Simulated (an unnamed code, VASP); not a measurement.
# SnO2 (Cassiterite): VASP beside the unnamed code, part 2 of 2

Aim: how closely do two programs agree when they are given the same cell, functional and k mesh? The cell is taken from a series of runs on this material, whose earlier steps may have relaxed, scaled, displaced or heated it; both programs get it as it stands.

VASP 6.6.1 and the unnamed code.

So far. Step 2 (VASP: single point, HSE06): The run ends at a pressure of 18.00 GPa, with forces up to 0.060 eV/Å.

**3. The unnamed code: single point, HSE06**

Level of this step: the unnamed code beside VASP: Kohn-Sham DFT, plane waves, HSE06 (unnamed code).

The unnamed code runs on its default PAW (the set named soft_2) files.

The same cell, functional and mesh now go to the unnamed code, which takes its cutoff from its data sets.

The input, input.yaml:

```yaml
crystal:
  lattice:
    - [4.64324, 0.0, 0.0]
    - [0.0, 4.64324, 0.0]
    - [0.0, 0.0, 3.12277]
  atoms:
    - { symbol: Sn, position: [0.0, 0.0, 0.0] }
    - { symbol: Sn, position: [0.5, 0.5, 0.5] }
    - { symbol: O, position: [0.3042738483, 0.3042738483, 0.0] }
    - { symbol: O, position: [0.1957261517, 0.8042738483, 0.5] }
    - { symbol: O, position: [0.6957261517, 0.6957261517, 0.0] }
    - { symbol: O, position: [0.8042738483, 0.1957261517, 0.5] }
kpoints:
  mp_grid: { grid: [4, 4, 4] }
  band_path:
    path:
      - [0.0, 0.0, 0.0]
      - [0.0, 0.5, 0.0]
      - [0.5, 0.5, 0.0]
      - [0.0, 0.0, 0.5]
      - [0.0, 0.5, 0.5]
      - [0.5, 0.5, 0.5]
    npoints: 1
hamiltonian:
  xc: hse06
scf:
  occupations: { method: fixed }
  n_extra_bands: 6
output:
  eigenvalues: true
```

Launch:

```
dft run input.yaml --threads 3 --pin off --max-ram 92160MiB --backend cuda --devices 1 --max-vram 13GiB --events-out ev --progress --plain --runs-dir out
```

Numbers of over 12 decimals in the logs are rounded to 6 here.

Output:

```text
scf.n_extra_bands = 6 over 26 filled bands (N_el = 52.0): the run solves 32 bands
GPUs: using 1 of 1 available (devices: 1).
Engine: dft, x86_64-unknown-linux-gnu
Pseudopotentials: kind: paw
Pseudopotential: Sn, paw, valence charge 14, recommended cutoff 420 eV (normal), Sn.paw
Pseudopotential: O, paw, valence charge 6, recommended cutoff 420 eV (normal), O.paw
Functional definition: HSE06
  parameter a = 0.25
  parameter omega = 0.11/bohr
  exchange = pbe_x - a*pbe_x_sr(omega) + a*exact_x_sr(omega)
  correlation = pbe_c
davidson cushion auto → on  (no smearing: the cushion is to keep the highest requested band from converging to the state above it; pin scf.eigensolver.cushion to override)
device memory: the entry about to start is reckoned to put 0.8 GiB on a device that reports 58.0 GiB free (of which the cap on the GPU budget leaves the run 13.0 GiB)
GPU FFT provider: cuFFT
GPU libraries: cuBLAS 13.8.2, cuFFT 12.4.0, cuSOLVER 12.3.4
Crystal: 6 atoms, lattice volume = 67.326 Å³
Basis set: ecut = 420 eV, 1283 PW (Γ)
Bands: 32, of which v1, the nominal top of the filled ones, is band 26 counted from 1 (25 counted from 0)
Symmetry: 16 space group operations
Space group: P42/mnm (ITA 136), of the structure as read, at distance tolerance 4.1e-5 Å
k-points: 18 of 64
Non-local potential: Sn, projectors of the file, l = 0: 2, l = 1: 2, l = 2: 2, l = 3: 2
Non-local potential: O, projectors of the file, l = 0: 2, l = 1: 2, l = 2: 1
PAW form: soft (Blöchl's): semilocal exchange-correlation on the pseudo side does not see the compensation charge
PAW frozen core: Sn, regenerated for the run's functional, and the local potential with it (the file was generated under x = pbe(κ = 0.804, μ = 0.219515), c = pbe(β = 0.066725))
PAW frozen core: O, regenerated for the run's functional, and the local potential with it (the file was generated under x = pbe(κ = 0.804, μ = 0.219515), c = pbe(β = 0.066725))
PAW one-centre angular grid: Sn, 590 points (default); XC on 64 Gauss nodes
PAW one-centre angular grid: O, 110 points (default); XC on 96 Gauss nodes
Initial density: superposition of atomic densities (neutral atoms: chi_scale 0, normalization atom), corrected by the library's trained network
Initial wavefunctions: pseudopotential atomic-orbital guess
GPU buffer pool allocated for 24576 grid points (all kernels)
GPU transforms: local potential and band sums: pruned to the plane-wave sphere, on 32×32×24
Functional: x = pbe(κ = 0.804, μ = 0.219515), c = pbe(β = 0.066725), warm-up for x = pbe(κ = 0.804, μ = 0.219515) + 0.25 (exact − pbe) at short range (hse, ω = 0.207870 Å⁻¹), c = pbe(β = 0.066725); HSE06 as pw.x's `hse` composes it (authors' and Libxc's form: `xc: wpbeh`)
SCF iter   1: F=—  HF=-14317.368326 eV  |F-HF|=—  |Δ(HF+E_count)|=         —  Δρ=1.21e-3  dr2=3.23e-4  ethr=1.77e-3  ⟨swp⟩=2.0  Hψ=4050  notcnv=0
preconditioner: auto → none  [insulator: Δε(μ)=1.948 eV  Ē_g=20.371 eV  n_scr=18 (ndim 8)  ℏωp=32.6 eV  f_vac=0.013]
SCF iter   2: F=-14317.370046 eV  HF=-14317.369761 eV  |F-HF|=2.85e-4  |Δ(HF+E_count)|=   1.43e-3  Δρ=5.91e-4  dr2=5.00e-5  ethr=6.22e-7  ⟨swp⟩=6.2  Hψ=2466  notcnv=0  defer=10
SCF 1 stopped early in 2 iterations: F = -14317.370046 eV  dr2 = 5.00e-5
  greatest PAW one-centre occupation: 0.997 electrons in one spin orbital (limit 2), on the Sn atom at site 0 (counted from 0), in its partial waves of l = 2
device memory: the entry about to start is reckoned to put 1.3 GiB (of the 1.4 GiB reckoned in all, the device holds 0.1 GiB already) on a device that reports 55.4 GiB free (of which the cap on the GPU budget leaves the run 12.9 GiB)
GPU FFT provider: cuFFT
GPU libraries: cuBLAS 13.8.2, cuFFT 12.4.0, cuSOLVER 12.3.4
Initial density: handed on by an earlier stage of this run
Initial wavefunctions: those handed on with the density
GPU buffer pool allocated for 24576 grid points (all kernels)
GPU transforms: local potential and band sums: pruned to the plane-wave sphere, on 32×32×24
Functional: x = pbe(κ = 0.804, μ = 0.219515) + 0.25 (exact − pbe) at short range (hse, ω = 0.207870 Å⁻¹), c = pbe(β = 0.066725); HSE06 as pw.x's `hse` composes it (authors' and Libxc's form: `xc: wpbeh`)
Exchange kernel: α = 0.2500, screened, ω = 0.2079 Å⁻¹, Wigner–Seitz truncation, v(0) = 1025.3975 eV·Å³, q-mesh 4×4×4, nearest image of the exchange supercell L = 12.49 Å, pair-density grid 30×30×20, without the augmentation charges, whose exchange is taken in its separable form by FFT convolution over the k-point mesh (sized by the pseudopotential files, 32×32×24 at the most), smooth part of the exact exchange by density-matrix convolution in up to 1.95 GiB of GPU memory as planned if the GPU has room (build and FFT work areas not counted)
Frozen-core exchange: fock
SCF iter   1: F=—  HF=-14325.286461 eV  |F-HF|=—  |Δ(HF+E_count)|=         —  Δρ=1.00e-2  dr2=4.02e-2  ethr=9.61e-7  ⟨swp⟩=8.5  Hψ=3318  notcnv=0
preconditioner: auto → none  [insulator: Δε(μ)=3.762 eV  Ē_g=23.107 eV  n_scr=18 (ndim 8)  ℏωp=32.6 eV  f_vac=0.013]
SCF iter   2: F=—  HF=-14325.276196 eV  |F-HF|=—  |Δ(HF+E_count)|=   1.03e-2  Δρ=5.25e-3  dr2=8.33e-3  ethr=9.61e-7  ⟨swp⟩=4.4  Hψ=2212  notcnv=0
SCF iter   3: F=—  HF=-14325.296056 eV  |F-HF|=—  |Δ(HF+E_count)|=   1.99e-2  Δρ=2.53e-3  dr2=3.96e-3  ethr=9.61e-7  ⟨swp⟩=4.8  Hψ=2170  notcnv=0
iter 4 solved again at ethr=4.09e-8 eV; its pass at ethr=9.61e-7 eV (dr2=2.13e-5 eV) is discarded
SCF iter   4: F=—  HF=-14325.294866 eV  |F-HF|=—  |Δ(HF+E_count)|=   1.19e-3  Δρ=1.99e-4  dr2=5.80e-5  ethr=4.09e-8  ⟨swp⟩=3.0  Hψ=3218  notcnv=0
SCF iter   5: F=—  HF=-14325.295126 eV  |F-HF|=—  |Δ(HF+E_count)|=   2.61e-4  Δρ=2.43e-4  dr2=3.51e-5  ethr=4.09e-8  ⟨swp⟩=4.8  Hψ=1956  notcnv=0
SCF iter   6: F=-14325.295116 eV  HF=-14325.295116 eV  |F-HF|=2.45e-8  |Δ(HF+E_count)|=   9.93e-6  Δρ=1.72e-5  dr2=1.77e-6  ethr=4.09e-8  ⟨swp⟩=3.0  Hψ=1586  notcnv=0
SCF 2 stopped early in 6 iterations: F = -14325.295116 eV  dr2 = 1.77e-6
hybrid outer 1: dexx = +2.277e-2 eV, tail = 1.22e-4 eV
GPU FFT provider: cuFFT
GPU libraries: cuBLAS 13.8.2, cuFFT 12.4.0, cuSOLVER 12.3.4
GPU buffer pool allocated for 24576 grid points (all kernels)
GPU transforms: local potential and band sums: pruned to the plane-wave sphere, on 32×32×24
Exchange kernel: α = 0.2500, screened, ω = 0.2079 Å⁻¹, Wigner–Seitz truncation, v(0) = 1025.3975 eV·Å³, q-mesh 4×4×4, nearest image of the exchange supercell L = 12.49 Å, pair-density grid 30×30×20, without the augmentation charges, whose exchange is taken in its separable form by FFT convolution over the k-point mesh (sized by the pseudopotential files, 32×32×24 at the most), smooth part of the exact exchange by density-matrix convolution in up to 1.95 GiB of GPU memory as planned if the GPU has room (build and FFT work areas not counted)
Frozen-core exchange: fock
SCF iter   1: F=—  HF=-14325.294467 eV  |F-HF|=—  |Δ(HF+E_count)|=         —  Δρ=3.51e-5  dr2=7.42e-7  ethr=1.18e-6  ⟨swp⟩=4.1  Hψ=1401  notcnv=0
preconditioner: auto → none  [insulator: Δε(μ)=3.777 eV  Ē_g=23.136 eV  n_scr=18 (ndim 8)  ℏωp=32.6 eV  f_vac=0.022]
SCF iter   2: F=—  HF=-14325.294470 eV  |F-HF|=—  |Δ(HF+E_count)|=   3.35e-6  Δρ=2.90e-5  dr2=2.32e-7  ethr=1.04e-9  ⟨swp⟩=6.3  Hψ=2555  notcnv=0  defer=10
iter 3 solved again at ethr=2.47e-11 eV; its pass at ethr=3.94e-10 eV (dr2=1.28e-8 eV) is discarded
SCF iter   3: F=-14325.294470 eV  HF=-14325.294470 eV  |F-HF|=6.36e-9  |Δ(HF+E_count)|=   9.74e-9  Δρ=8.35e-6  dr2=2.73e-8  ethr=2.47e-11  ⟨swp⟩=3.9  Hψ=2807  notcnv=0
SCF 3 converged in 3 iterations: F = -14325.294470 eV  dr2 = 2.73e-8
hybrid outer 2: dexx = +1.171e-6 eV, tail = 9.83e-8 eV, Δε = 5.60e-3 eV (about 2.56e-4 eV left of the loop's levels)
device memory: the entry about to start is reckoned to put 0.4 GiB on a device that reports 65.7 GiB free (of which the cap on the GPU budget leaves the run 13.0 GiB)
NSCF: frozen V_eff on 6 k-points
hybrid SCF converged: 2 outer / 9 inner (+2 warm-up), last move |dexx| = 1.17e-6 eV, tail = 9.83e-8 eV
Stability not checked: this state was not tested for a lower state beside it, because the functional holds exact exchange (a hybrid, or Hartree-Fock), whose exchange loop this test does not read (fock_operator; see scf.lower_state_search)
Free energy (F): -14325.294470 eV
Frozen-core exchange: fock
Harris-Foulkes:  -14325.294470 eV  (|F-HF|=6.36e-9)
Internal energy: -14325.294470 eV  (E = F + TS)
E sigma→0 (E₀):  -14325.294470 eV
Fermi energy:    9.118000 eV
--- Per-component energies (eV) ---
  E_band       = -172.894049
  E_kinetic    = 1096.136220
  E_local      = -2732.891510  (includes V_loc(G=0)·N_el)
  E_nonlocal   = 130.238284
  E_hartree    = 1453.726093
  E_xc         = -834.185133
  E_vxc        = -450.638137  (∫ρ·V_xc dr)
  E_exx        = -153.391510  (= α·E_x^exact, valence–valence)
  E_paw        = -9012.989484  (= ΣΔE_a)
  E_vpaw       = -816.418871  (= ΣTr[D̂ρ^β])
  E_aug_tail   = 0.009795  (compensation charges beyond the density's cutoff)
  E_ewald      = -4272.358332
  E_core_change = 0.411106  (= ΣΔE_core)
  E_smearing   = -0.000000  (= −TS)
  E_closure    = -0.000000  (closes the sum)
  Σ components = -14325.294470   (vs F -14325.294470, Δ=1.82e-12)
--- Band table (eV; the first three rows and the last of 18) ---
  k-point 0: bands = [... 22 lower, 8.0928, 8.3224, 8.3224, 9.1180, 12.8940, 17.6872, 17.6872, 17.9993, ... 2 higher]
  k-point 1: bands = [... 22 lower, 6.8347, 8.2471, 8.2471, 8.5161, 15.5189, 19.0699, 20.0407, 20.0407, ... 2 higher]
  k-point 2: bands = [... 22 lower, 7.1624, 7.1624, 7.6757, 7.6757, 18.2478, 18.2478, 21.4067, 21.4067, ... 2 higher]
  k-point 17: bands = [... 22 lower, 8.1138, 8.1138, 8.1271, 8.1271, 16.5433, 16.5433, 20.3501, 20.3501, ... 2 higher]
```

The job ended after 19 s (1 × NVIDIA H100 80GB HBM3 (shared by up to 6 runs) with 3 threads of AMD EPYC 7R13 (Zen 3), shared host; peak memory 1.3 GiB).

**4. Side by side**

Known differences besides the potentials themselves: exact exchange at q = 0 is treated differently, which shows on coarse meshes; VASP keeps PBE cores, the unnamed code makes them for the functional; fixed occupations in the unnamed code, narrow Gaussian smearing in VASP; the cutoff is 420 eV in the unnamed code and 520 eV in VASP; VASP takes a coarser grid for exact exchange (PRECFOCK = Fast). Total energies have different zeros and are not compared.

The two programs side by side:

```
              quantity  unnamed  VASP  difference
gap on the k mesh (eV)   3.776  3.771      +0.005
```

A gap on the mesh is an upper bound, since the band edges may lie between its points.

**5. Summary of results**

```yaml
difference_in_gap_on_the_k_mesh_single_point_hse06: 0.0053 eV
```

In words: The difference in gap on the k mesh is 0.0053 eV (single point, HSE06), within the 0.08 eV picked in this series as the mark of a large difference. Such differences can come from data sets, numerical settings and the points named under the comparisons, not from the functional's error against experiment.

[Lines on the potential files, build, host, timing and source positions are cut from VASP's logs without a mark.]

[Logs are printed without paths, hosts, clocks, repeated set-up lines and the standing remarks that a program may print on its own settings, such as how far it seeks lower states.]

[Hosts, paths, dates, database ids (printed as entryN), source tags and the programs' standing remarks are cut or masked in the printed files.]

[VASP runs that did not converge can be left out without a line of their own.]
